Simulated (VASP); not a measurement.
# HgPd (P4/mmm) in VASP: further runs, part 3 of 3

VASP 6.6.1.

## Step 6: Single point, PBEsol (strain +0.000 along x and y, +0.015 along z)

File INCAR:

```
SYSTEM = HgPd
PREC = Accurate ; ENCUT = 520
EDIFF = 1E-7 ; ISMEAR = 0
SIGMA = 0.15 ; LREAL = .False.
LASPH = .True. ; NELM = 60
ALGO = Fast ; ISIF = 2
LWAVE = .False. ; LCHARG = .False.
GGA = PS ; NBANDS = 18
```

File KPOINTS:

```
Automatic mesh
0
Gamma
  16 16 14
  0 0 0
```

File POSCAR:

```
HgPd
1.0
    3.0299525574      0.0000000000      0.0000000000
    0.0000000000      3.0299525574      0.0000000000
    0.0000000000      0.0000000000      3.7473800000
Hg Pd
1 1
Direct
    0.0000000000      0.0000000000      0.0000000000
    0.5000000000      0.5000000000      0.5000000000
```

Potentials or basis: VASP PAW PBE potentials, release 64 (Hg, Pd).

The run is started by

```console
> cat potpaw_PBE.64/Hg/POTCAR potpaw_PBE.64/Pd/POTCAR > POTCAR
> mpirun -np 1 vasp_std > vasp.out
```

OUTCAR:

```text
SYSTEM = HgPd
   PREC = Accurate
   ENCUT = 520
   EDIFF = 1E-7
   ISMEAR = 0
   LREAL = .False.
   LASPH = .True.
   NELM = 60
   ISIF = 2
   GGA = PS

 ion  position               nearest neighbor table
   1  0.000  0.000  0.000-   2 2.85   2 2.85   2 2.85   2 2.85   2 2.85   2 2.85   2 2.85   2 2.85

   2  0.500  0.500  0.500-   1 2.85   1 2.85   1 2.85   1 2.85   1 2.85   1 2.85   1 2.85   1 2.85

  LATTYP: Found a simple tetragonal cell.
 ALAT       =     3.0299525574
 C/A-ratio  =     1.2367784409

  Lattice vectors:

 A1 = (   3.0299525574,   0.0000000000,   0.0000000000)
 A2 = (   0.0000000000,   3.0299525574,   0.0000000000)
 A3 = (   0.0000000000,   0.0000000000,   3.7473800000)

Analysis of symmetry for initial positions (statically):
=====================================================================
 Subroutine PRICEL returns:
 Original cell was already a primitive cell.

 Routine SETGRP: Setting up the symmetry group for a
 simple tetragonal supercell.

 Subroutine GETGRP returns: Found 16 space group operations
 (whereof 16 operations were pure point group operations)
 out of a pool of 16 trial point group operations.

The static configuration has the point symmetry D_4h.

Analysis of symmetry for dynamics (positions and initial velocities):
=====================================================================
 Subroutine PRICEL returns:
 Original cell was already a primitive cell.

 Routine SETGRP: Setting up the symmetry group for a
 simple tetragonal supercell.

 Subroutine GETGRP returns: Found 16 space group operations
 (whereof 16 operations were pure point group operations)
 out of a pool of 16 trial point group operations.

The dynamic configuration has the point symmetry D_4h.

 Subroutine INISYM returns: Found 16 space group operations
 (whereof 16 operations are pure point group operations),
 and found     1 'primitive' translations

----------------------------------------------------------------------------------------

                                     Primitive cell

  volume of cell :      34.4032

  direct lattice vectors                    reciprocal lattice vectors
     3.029952557  0.000000000  0.000000000     0.330038171  0.000000000  0.000000000
     0.000000000  3.029952557  0.000000000     0.000000000  0.330038171  0.000000000
     0.000000000  0.000000000  3.747380000     0.000000000  0.000000000  0.266853108

  length of vectors
     3.029952557  3.029952557  3.747380000     0.330038171  0.330038171  0.266853108

  position of ions in fractional coordinates (direct lattice)
     0.000000000  0.000000000  0.000000000
     0.500000000  0.500000000  0.500000000

  ion indices of the primitive-cell ions
   primitive index   ion index
                 1           1
                 2           2

----------------------------------------------------------------------------------------

 KPOINTS: Automatic mesh

Automatic generation of k-mesh.
 Grid dimensions read from file:
 generate k-points for:   16   16   14

 Generating k-lattice:

  Cartesian coordinates                     Fractional coordinates (reciprocal lattice)
     0.020627386  0.000000000  0.000000000     0.062500000  0.000000000  0.000000000
     0.000000000  0.020627386  0.000000000     0.000000000  0.062500000  0.000000000
     0.000000000  0.000000000  0.019060936     0.000000000  0.000000000  0.071428571

  Length of vectors
     0.020627386  0.020627386  0.019060936

  Shift w.r.t. Gamma in fractional coordinates (k-lattice)
     0.000000000  0.000000000  0.000000000

 Subroutine IBZKPT returns following result:
 ===========================================

 Found    360 irreducible k-points:

 Following reciprocal coordinates:
            Coordinates               Weight
  0.000000  0.000000  0.000000      1.000000
  0.062500  0.000000  0.000000      4.000000
  0.125000  0.000000  0.000000      4.000000
  0.187500  0.000000  0.000000      4.000000
  0.250000  0.000000  0.000000      4.000000
  0.312500  0.000000  0.000000      4.000000
[... 16 lines left out ...]
  0.437500  0.125000  0.000000      8.000000
  0.500000  0.125000  0.000000      4.000000
 [... further k-points ...]
   k-points           NKPTS =    360   k-points in BZ     NKDIM =    360   number of bands    NBANDS=     18
   number of dos      NEDOS =    301   number of ions     NIONS =      2
   total plane-waves  NPLWV =  16128
   dimension x,y,z NGX =    24 NGY =   24 NGZ =   28
   dimension x,y,z NGXF=    48 NGYF=   48 NGZF=   56
   ions per type =               1   1
   NGX,Y,Z   is equivalent  to a cutoff of  13.17, 13.17, 12.42 a.u.
   NGXF,Y,Z  is equivalent  to a cutoff of  26.34, 26.34, 24.84 a.u.
 SYSTEM =  HgPd
   PREC   = accura    normal or accurate (medium, high low for compatibility)
   ISTART =      0    job   : 0-new  1-cont  2-samecut
   ICHARG =      2    charge: 1-file 2-atom 10-const
   ISPIN  =      1    spin polarized calculation?
   LNONCOLLINEAR =      F non collinear calculations
   LSORBIT =      F    spin-orbit coupling
   LASPH  =      T    aspherical Exc in radial PAW
   ENCUT  =  520.0 eV  38.22 Ry    6.18 a.u.   5.63  5.63  6.97*2*pi/ulx,y,z
   NELM   =     60;   NELMIN=  2; NELMDL= -5     # of ELM steps
   EDIFF  = 0.1E-06   stopping-criterion for ELM
   LREAL  =      F    real-space projection
   EDIFFG = 0.1E-05   stopping-criterion for IOM
   NSW    =      0    number of steps for IOM
   IBRION =     -1    ionic relax: 0-MD 1-quasi-New 2-CG
   NFREE  =      0    steps in history (QN), initial steepest desc. (CG)
   ISIF   =      2    stress and relaxation
   ISYM   =      2    0-nonsym 1-usesym 2-fastsym
   POTIM  = 0.5000    time-step for ionic-motion
   TEBEG  =    0.0;   TEEND  =   0.0 temperature during run
   PSTRESS=    0.0 pullay stress
   NELECT =      22.0000    total number of electrons
   NUPDOWN=      -1.0000    fix difference up-down
   EMIN   =  10.00;   EMAX   =-10.00  energy-range for DOS
   EFERMI =   0.00;   METHOD = LEGACY
   ISMEAR =     0;   SIGMA  =   0.15  broadening in eV -4-tet -1-fermi 0-gaus
   EFERMI_NEDOS =   21; number of points for ismear=-14 and -15
   IALGO  =     68    algorithm
   IMIX   =      4    mixing-type and parameters
     AMIX     =   0.40;   BMIX     =  1.00
     AMIX_MAG =   1.60;   BMIX_MAG =  1.00
  volume/ion in A,a.u.               =      17.20       116.08
  Fermi-wavevector in a.u.,A,eV,Ry     =   1.410423  2.665312 27.065960  1.989292
  Thomas-Fermi vector in A             =   2.532378
   LORBIT       =      0    0 simple, 1 ext, 2 COOP (PROOUT), +10 PAW based schemes
   GGA     = PS    functional components
   LHFCALC =     F    Hartree Fock is set to
   AEXX    =    0.0000 exact exchange contribution
   IVDW    =     0    specifies the selected vdW correction
   LEPSILON=     F    determine dielectric tensor
   LRPA    =     F    only Hartree local field effects (RPA)
 non-spin polarized calculation
 RMM-DIIS sequential band-by-band and
 Gauss-broadening in eV      SIGMA  =   0.15
  energy-cutoff  :      520.00
  volume of cell :       34.40
 maximum number of plane-waves:       950
 NGX is ok and might be reduce to    24
   NGX = 11   NGY = 11   NGZ = 13

 number of electron      22.0000000 magnetization

 Free energy of the ion-electron system (eV)
  ---------------------------------------------------
  ext. energy  EPLUGINS =         0.00000000
  ---------------------------------------------------
  free energy    TOTEN  =        -6.98666540 eV

  energy without entropy =       -6.98162779  energy(sigma->0) =       -6.98414659

 E-fermi :   6.5869     XC(G=0): -12.6446

 val. band max:        6.5735441959   @ k =   0.5000   0.1250   0.5000
 cond. band min:       6.5876723466   @ k =   0.3125   0.1875   0.5000
 fundamental gap:      0.0141281508
 Fermi energy:         6.5869254364

 k-point     1 :       0.0000    0.0000    0.0000
  band No.  band energies     occupation
      1      -3.0810      2.00000
      2      -1.9050      2.00000
      3      -1.5891      2.00000
      4      -0.3267      2.00000
      5      -0.3267      2.00000
      6       0.1648      2.00000
[... 10 lines left out ...]
     17      22.1537      0.00000
     18      22.8892      0.00000
[... 463 lines left out ...]
 k-point    24 :       0.5000    0.1250    0.0000
  band No.  band energies     occupation
      1      -1.2508      2.00000
      2      -1.0429      2.00000
      3      -0.8055      2.00000
      4      -0.8009      2.00000
      5      -0.2772      2.00000
      6       2.2276      2.00000
[... 10 lines left out ...]
     17      18.5155      0.00000
     18      19.5232      0.00000

 [... further k-points ...]

------------------------ aborting loop because EDIFF is reached ----------------------------------------

  FORCE on cell =-STRESS in cart. coord.  units (eV):
  Direction    XX          YY          ZZ          XY          YZ          ZX
  --------------------------------------------------------------------------------------
  -------------------------------------------------------------------------------------
  Total       -0.2574794     -0.2574794     -0.2100087      0.0000000      0.0000000      0.0000000
  in kB      -11.9909524    -11.9909524     -9.7802157      0.0000000      0.0000000      0.0000000
  external PRESSURE =     -11.2540401 kB  Pullay stress =       0.0000000 kB

 VOLUME and BASIS-vectors are now :
 -----------------------------------------------------------------------------
  energy-cutoff  :      520.00
  volume of cell :       34.40
      direct lattice vectors                 reciprocal lattice vectors
     3.029952557  0.000000000  0.000000000     0.330038171  0.000000000  0.000000000
     0.000000000  3.029952557  0.000000000     0.000000000  0.330038171  0.000000000
     0.000000000  0.000000000  3.747380000     0.000000000  0.000000000  0.266853108

 POSITION                                       TOTAL-FORCE (eV/Angst)
 -----------------------------------------------------------------------------------
      0.00000      0.00000      0.00000         0.000000      0.000000      0.000000
      1.51498      1.51498      1.87369         0.000000      0.000000      0.000000
 -----------------------------------------------------------------------------------
    total drift:                                0.000000      0.000000     -0.000000

  FREE ENERGIE OF THE ION-ELECTRON SYSTEM (eV)
  ---------------------------------------------------
  free  energy   TOTEN  =        -6.9866653957 eV

  energy  without entropy=       -6.9816277907  energy(sigma->0) =       -6.98414659
```

OSZICAR:

```text
N       E                     dE             d eps       ncg     rms          rms(c)
DAV:   1     0.149721107777E+03    0.14972E+03   -0.11869E+04 13248   0.122E+03
DAV:   2    -0.432289864152E+01   -0.15404E+03   -0.14569E+03 13396   0.297E+02
DAV:   3    -0.736256261944E+01   -0.30397E+01   -0.30290E+01 14932   0.473E+01
DAV:   4    -0.737556446878E+01   -0.13002E-01   -0.13000E-01 14378   0.276E+00
DAV:   5    -0.737572914566E+01   -0.16468E-03   -0.16468E-03 14312   0.357E-01    0.941E+00
RMM:   6    -0.703683634820E+01    0.33889E+00   -0.51280E-01 13015   0.565E+00    0.712E+00
RMM:   7    -0.699696739202E+01    0.39869E-01   -0.92510E-02 13401   0.228E+00    0.292E+00
RMM:   8    -0.698862017625E+01    0.83472E-02   -0.15501E-02 13553   0.841E-01    0.105E+00
RMM:   9    -0.698667640411E+01    0.19438E-02   -0.39355E-03 13893   0.607E-01    0.895E-02
RMM:  10    -0.698666236176E+01    0.14042E-04   -0.12752E-04 14471   0.993E-02    0.267E-02
RMM:  11    -0.698666481880E+01   -0.24570E-05   -0.20252E-05 15100   0.326E-02    0.777E-03
RMM:  12    -0.698666547163E+01   -0.65283E-06   -0.41713E-06 15037   0.157E-02    0.558E-03
RMM:  13    -0.698666530367E+01    0.16796E-06   -0.17984E-06 15245   0.903E-03    0.363E-03
RMM:  14    -0.698666539566E+01   -0.91989E-07   -0.42780E-07 11060   0.462E-03
   1 F= -.69866654E+01 E0= -.69841466E+01  d E =-.503760E-02
```

stdout:

```text
POSCAR found type information on POSCAR HgPd
 POSCAR found :  2 types and       2 ions
 scaLAPACK will be used
 -----------------------------------------------------------------------------
|                                                                             |
|                                                                             |
|     You enforced a specific xc type in the INCAR file but a different       |
|     I HOPE YOU KNOW WHAT YOU ARE DOING!                                     |
|                                                                             |
 -----------------------------------------------------------------------------

 LDA part: xc-table for (Slater+PW92), standard interpolation
 POSCAR, INCAR and KPOINTS ok, starting setup
 FFT: planning ... GRIDC
 FFT: planning ... GRID_SOFT
 FFT: planning ... GRID
 WAVECAR not read
 entering main loop
```

Run time: 2.2 min. Hardware: 1 thread of Intel Xeon 8259CL, shared host; peak memory 0.34 GiB.

What came out:

* Free energy: -6.9867 eV
* Pressure: -1.1 GPa
* Band gap on the k mesh: zero (bands 11 and 12 overlap by 3.75 eV)

Stress tensor (GPa, compression positive):
```
-1.20  0.00  0.00
 0.00 -1.20  0.00
 0.00  0.00 -0.98
```

Levels at points of the mesh, in eV from the Fermi level:
| k point | band 9 | band 10 | band 11 | band 12 | band 13 | band 14 |
| --- | --- | --- | --- | --- | --- | --- |
| (0.00, 0.00, 0.00) | -1.48 | -1.48 | -1.32 | 2.47 | 8.10 | 8.24 |
| (0.50, 0.00, 0.00) | -3.39 | -2.37 | -1.91 | 0.26 | 9.65 | 9.94 |
| (0.50, 0.50, 0.00) | -1.65 | -0.78 | -0.02 | -0.02 | 3.14 | 6.33 |
| (0.00, 0.00, 0.50) | -2.31 | -2.31 | -1.89 | -1.48 | 12.78 | 12.78 |
| (0.50, 0.00, 0.50) | -1.51 | -1.47 | -1.33 | -0.84 | 1.89 | 4.38 |
| (0.50, 0.50, 0.50) | -1.66 | -0.78 | 1.55 | 5.36 | 5.36 | 6.34 |

Caveat: the cell differs from its parent crystal (strain +0.000 along x and y, +0.015 along z); the PAW data sets were made with another functional, which shifts forces and pressure a little; spin-orbit coupling is left out, which moves the levels of the heavy elements.

## Step 7: Summary

| cell | further INCAR settings | gap on the mesh (eV) | pressure (GPa) |
| --- | --- | --- | --- |
| a = 3.030, b = 3.030, c = 3.637 Å, 2 atoms | ALGO = Fast; EDIFF = 1e-06; NBANDS = 18 | none | 3.4 |
| a = 2.985, b = 2.985, c = 3.747 Å, 2 atoms | ALGO = Fast; EDIFF = 1e-07; NBANDS = 18 | none | 3.5 |
| a = 2.985, b = 2.985, c = 3.803 Å, 2 atoms | ALGO = Fast; EDIFF = 1e-06; NBANDS = 18 | none | 1.1 |
| a = 3.075, b = 3.075, c = 3.581 Å, 2 atoms | ALGO = Fast; EDIFF = 1e-06; NBANDS = 18 | none | 1.2 |
| a = 3.030, b = 3.030, c = 3.747 Å, 2 atoms | ALGO = Fast; EDIFF = 1e-07; NBANDS = 18 | none | -1.1 |

Alike in all rows: task single point; level PBEsol; potentials or basis VASP PAW PBE potentials, release 64 (Hg, Pd); no spin polarisation; k mesh 16 × 16 × 14; cutoff (eV) 520; smearing gaussian 0.15 eV.

Caveats: the PAW data sets were made with another functional, which shifts forces and pressure a little; spin-orbit coupling is left out, which moves the levels of the heavy elements; the cell stands under pressure (at least some runs).

Total energies depend on the potentials used, so only differences within one code and one set of settings carry meaning.

The gap in the log of VASP goes by the Fermi energy; the results here count the filled bands.